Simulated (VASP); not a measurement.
# Si15PC16 (a cell with a defect) in VASP: settings compared, part 2 of 2

VASP 6.6.1. The steps go on from the part before.

### 3 Single point, LDA

The input, INCAR:

```
SYSTEM = Si15PC16
ALGO = Normal ; EDIFF = 1E-6
ENCUT = 520 ; GGA_COMPAT = .False.
ISIF = 2 ; ISMEAR = -1
LASPH = .True. ; LCHARG = .False.
LREAL = Auto ; LWAVE = .False.
NBANDS = 86 ; NELECT = 130.0
NELM = 120 ; PREC = Accurate
SIGMA = 0.01
```

The input, KPOINTS:

```
Automatic mesh
0
Gamma
  1 1 1
  0.25 0.25 0.25
```

The input, POSCAR:

```
Si15PC16
1.0
    6.1882622162      0.0000000581      0.0000000000
   -3.0941311584      5.3591922554      0.0000000000
    0.0000000000      0.0000000000     10.1293014705
Si P C
15 1 16
Direct
    0.3347716010      0.1664041595      0.9374156526
    0.0022871186     -0.0071200612      0.6877689276
    0.0093555489      0.0075272319      0.1863715227
    0.3345726468      0.6656025645      0.9382359666
    0.1677699498      0.8362390032      0.4406270121
    0.0037896303      0.5028854136      0.6873075342
    0.0101275541      0.5098948101      0.1854513998
    0.8340794676      0.1648850386      0.9363551947
    0.6628725470      0.3302747533      0.4344000660
    0.5025528561     -0.0026121691      0.6877710469
    0.5057379712      0.0053572511      0.1866978816
    0.8320594992      0.6629290514      0.9364826416
    0.6640934623      0.8341371833      0.4355441193
    0.4954217627      0.4957694381      0.6853199503
    0.5104309338      0.5088320654      0.1844093528
    0.1316213117      0.3187043860      0.4296825103
    0.3362203139      0.1628071424      0.7504254034
    0.1811791683      0.3496136592      0.2476336253
   -0.0011851339     -0.0058987405      0.5049364688
    0.0008974907      0.0002444614     -0.0000137670
    0.3368993233      0.6643955600      0.7509194509
    0.1749253616      0.8434587807      0.2508951751
   -0.0014054910      0.5069943320      0.5041769831
    0.0005734021      0.4998025802      0.0002837953
    0.8373725598      0.1631053022      0.7506530896
    0.6742803346      0.3401265504      0.2490998275
    0.5022739987     -0.0003587258      0.5017423167
    0.5009660443      0.0013030972      0.0004897285
    0.8305491324      0.6580007810      0.7510052306
    0.6762683528      0.8419913986      0.2492546597
    0.4782995789      0.4887000996      0.4961770200
    0.5019796659      0.5017139053     -0.0003060453
```

Potentials or basis: VASP PAW LDA potentials, release 64 (Si, P, C).

The run is started by

```
$ cat potpaw_LDA.64/Si/POTCAR potpaw_LDA.64/P/POTCAR potpaw_LDA.64/C/POTCAR > POTCAR
$ mpirun -np 1 vasp_std > vasp.out
```

OUTCAR:

```text
SYSTEM = Si15PC16
   EDIFF = 1E-6
   ENCUT = 520
   ISIF = 2
   ISMEAR = -1
   LASPH = .True.
   LREAL = Auto
   NELECT = 130.0
   NELM = 120
   PREC = Accurate

 ion  position               nearest neighbor table
   1  0.335  0.166  0.937-  28 1.89  17 1.89  20 1.90  32 1.90   3 3.07  12 3.08  11 3.09   4 3.09
                             8 3.09   2 3.09   8 3.09   4 3.10  15 3.10  14 3.10  10 3.11  12 3.11
   2  0.002  0.993  0.688-  19 1.85  17 1.90  29 1.91  25 1.91   6 3.04   5 3.04  12 3.08  10 3.08
                            14 3.08   1 3.09  10 3.11  14 3.11   8 3.11  13 3.13
   3  0.009  0.008  0.186-  22 1.88  20 1.89  30 1.90  18 1.94  16 2.98   1 3.07  11 3.08   7 3.08
                            15 3.09   8 3.10  15 3.10   7 3.11  11 3.11   5 3.12  13 3.13  12 3.13
   4  0.335  0.666  0.938-  32 1.88  24 1.90  21 1.90  28 1.91   7 3.05  15 3.07  12 3.09   1 3.09
                             8 3.09   8 3.10  10 3.10   1 3.10   6 3.10  12 3.10  11 3.11  14 3.12
   5  0.168  0.836  0.441-  19 1.87  23 1.88  27 1.90  22 1.92   2 3.04   9 3.06   6 3.07  13 3.08
                            10 3.08  13 3.11   7 3.12   3 3.12   9 3.13  11 3.15
   6  0.004  0.503  0.687-  23 1.86  29 1.88  21 1.90  25 1.93   2 3.04  14 3.06   5 3.07  10 3.07
                            12 3.09   4 3.10   8 3.11  10 3.12  14 3.12   9 3.15
   7  0.010  0.510  0.185-  24 1.88  18 1.88  22 1.91  26 1.91  16 3.00   4 3.05  11 3.07   3 3.08
[... 746 lines left out ...]
     77      13.4697      0.00000
 [bands above 77 left out]

------------------------ aborting loop because EDIFF is reached ----------------------------------------

  FORCE on cell =-STRESS in cart. coord.  units (eV):
  Direction    XX          YY          ZZ          XY          YZ          ZX
  --------------------------------------------------------------------------------------
  -------------------------------------------------------------------------------------
  Total      -14.9883467    -15.1606583     11.8719363     -2.6841849     -4.7954132     -4.8914384
  in kB      -71.4853038    -72.3071255     56.6219203    -12.8019305    -22.8712063    -23.3291882
  external PRESSURE =     -29.0568363 kB  Pullay stress =       0.0000000 kB

 VOLUME and BASIS-vectors are now :
 -----------------------------------------------------------------------------
  energy-cutoff  :      520.00
  volume of cell :      335.93
      direct lattice vectors                 reciprocal lattice vectors
     6.188262216  0.000000058  0.000000000     0.161596254  0.093297643  0.000000000
    -3.094131158  5.359192255  0.000000000    -0.000000002  0.186595283  0.000000000
     0.000000000  0.000000000 10.129301470     0.000000000  0.000000000  0.098723491

 POSITION                                       TOTAL-FORCE (eV/Angst)
 -----------------------------------------------------------------------------------
      1.55678      0.89179      9.49537        -0.123609      0.062380     -0.018026
     -3.05795      5.32103      6.96662        -0.052087      0.177351      0.181203
      0.03460      0.04034      1.88781        -0.208668      0.093753     -0.126826
      0.01096      3.56709      9.50367        -0.105607      0.097798     -0.032671
     -1.54923      4.48157      4.46324         0.401649      0.032176     -0.451943
     -1.53254      2.69506      6.96195         0.245407     -0.441853      0.200757
[... 24 lines left out ...]
      1.44774      2.61904      5.02593         0.042578      0.071155      0.265370
      1.55401      2.68878     10.12620         0.176210     -0.147477     -0.131454
 -----------------------------------------------------------------------------------
    total drift:                               -0.050051      0.002592     -0.001695

  FREE ENERGIE OF THE ION-ELECTRON SYSTEM (eV)
  ---------------------------------------------------
  free  energy   TOTEN  =      -257.8732029458 eV

  energy  without entropy=     -257.8730433989  energy(sigma->0) =     -257.87312317
```

OSZICAR:

```text
N       E                     dE             d eps       ncg     rms          rms(c)
DAV:   1     0.383067079627E+03    0.38307E+03   -0.60041E+04  1032   0.137E+03
DAV:   2    -0.247369235133E+03   -0.63044E+03   -0.60543E+03  1308   0.237E+02
DAV:   3    -0.286091385832E+03   -0.38722E+02   -0.38128E+02  1280   0.572E+01
DAV:   4    -0.286996370815E+03   -0.90498E+00   -0.89952E+00  1288   0.948E+00
DAV:   5    -0.287021165857E+03   -0.24795E-01   -0.24754E-01  1248   0.156E+00    0.354E+01
DAV:   6    -0.258858071921E+03    0.28163E+02   -0.97613E+01  1200   0.237E+01    0.168E+01
DAV:   7    -0.258169421597E+03    0.68865E+00   -0.77720E+00  1360   0.744E+00    0.650E+00
DAV:   8    -0.257922547186E+03    0.24687E+00   -0.60018E-01  1208   0.210E+00    0.270E+00
DAV:   9    -0.257873751617E+03    0.48796E-01   -0.10880E-01  1232   0.984E-01    0.601E-01
DAV:  10    -0.257873269044E+03    0.48257E-03   -0.17241E-02  1208   0.346E-01    0.319E-01
DAV:  11    -0.257873214845E+03    0.54199E-04   -0.17492E-03  1264   0.127E-01    0.119E-01
DAV:  12    -0.257873203832E+03    0.11013E-04   -0.21063E-04  1320   0.512E-02    0.467E-02
DAV:  13    -0.257873204003E+03   -0.17123E-06   -0.93020E-05  1264   0.282E-02    0.179E-02
DAV:  14    -0.257873203120E+03    0.88277E-06   -0.11687E-05  1248   0.107E-02    0.610E-03
DAV:  15    -0.257873202946E+03    0.17448E-06   -0.22196E-06   632   0.518E-03
   1 F= -.25787320E+03 E0= -.25787312E+03  d E =-.159547E-03
```

Run time: 5.3 min. Hardware: 1 thread of Intel Xeon 8481C, shared host; peak memory 0.39 GiB.

Results:

| Item | Value |
| --- | --- |
| Free energy | -257.8732 eV |
| Largest force | 0.605 eV/Å |

Forces on the atoms (eV/Å):
```
Si  -0.124  0.062 -0.018
Si  -0.052  0.177  0.181
Si  -0.209  0.094 -0.127
Si  -0.106  0.098 -0.033
Si   0.402  0.032 -0.452
Si   0.245 -0.442  0.201
Si  -0.288  0.024  0.045
Si  -0.083  0.069  0.142
Si   0.048 -0.104 -0.024
Si   0.104  0.076 -0.052
Si   0.109  0.063 -0.048
Si  -0.083  0.190  0.178
Si  -0.018 -0.103 -0.251
Si   0.133 -0.267 -0.185
Si   0.046  0.148  0.056
P    0.295  0.197 -0.131
C   -0.210  0.051  0.009
C    0.088 -0.342  0.362
C   -0.238 -0.034  0.054
C    0.146 -0.071 -0.041
C   -0.337  0.095 -0.006
C    0.065 -0.157  0.168
C    0.067 -0.231 -0.148
C    0.129 -0.048 -0.130
C   -0.161  0.161 -0.112
C    0.152  0.045  0.092
C   -0.225  0.100  0.109
C    0.139 -0.121  0.005
C   -0.266  0.279 -0.152
C    0.013  0.036  0.174
C    0.043  0.071  0.265
C    0.176 -0.147 -0.131
```

Caveat: the k points lie up to 0.59 Å⁻¹ apart; the cell carries a net charge on a neutralising background, which shifts energy and pressure; the cell is charged against a uniform background, so pressure and absolute levels hang on convention.
